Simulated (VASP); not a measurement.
A run of VASP 6.6.1 is set up as follows.

The input POSCAR:

```
NbRu
3.184
    1.000000000000      0.000000000000      0.000000000000
    0.000000000000      1.000000000000      0.000000000000
    0.000000000000      0.000000000000      1.000000000000
Ru Nb
1 1
Direct
    0.5000570000      0.5002180000      0.5018870000
   -0.0023700000     -0.0026030000      0.0051870000
```

INCAR.step1

```
SYSTEM = NbRu
  PREC = Accurate
  ENCUT = 520
  EDIFF = 1E-6
  ISMEAR = 1
  SIGMA = 0.1
  LREAL = .False.
  LASPH = .True.
  NELM = 100
  ALGO = Normal
  ISIF = 2
  LWAVE = .False.
  LCHARG = .True.
  LMAXMIX = 4
  GGA = PE
  IVDW = 21
  NBANDS = 20
  ISYM = 1
```

Contents of KPOINTS.step1:

```
regular mesh
0
Gamma
  8 8 8
  0 0 0
```

INCAR.step2

```
SYSTEM = NbRu
  PREC = Accurate
  ENCUT = 520
  EDIFF = 1E-6
  ISMEAR = -5
  SIGMA = 0.1
  LREAL = .False.
  LASPH = .True.
  NELM = 100
  ALGO = Normal
  ISIF = 2
  LWAVE = .False.
  LCHARG = .False.
  LMAXMIX = 4
  GGA = PE
  IVDW = 21
  LORBIT = 11
  NBANDS = 20
  ISYM = 1
  NEDOS = 2001
  ICHARG = 11
```

Contents of KPOINTS.step2:

```
regular mesh
0
Gamma
  12 12 12
  0 0 0
```

Potentials or basis: VASP PAW PBE potentials, release 64 (Ru_pv, Nb_sv).

The run is started by

```console
$ cat potpaw_PBE.64/Ru_pv/POTCAR potpaw_PBE.64/Nb_sv/POTCAR > POTCAR
$ cp INCAR.step1 INCAR
$ cp KPOINTS.step1 KPOINTS
$ mpirun -np 1 vasp_std > vasp.out
$ cp INCAR.step2 INCAR
$ cp KPOINTS.step2 KPOINTS
$ mpirun -np 1 vasp_std > vasp.out
```

(1) Estimate the Hirshfeld charges.

(2) What does it give for the dispersion energy per atom?

Results:

(1) Ru -0.11; Nb +0.11 e.

(2) -1.197 eV.

The VASP run behind this (2 atoms in its input) took 5.2 min on one MPI rank of Intel Xeon Platinum 8488C (Sapphire Rapids). The host was shared, so the time is rough.
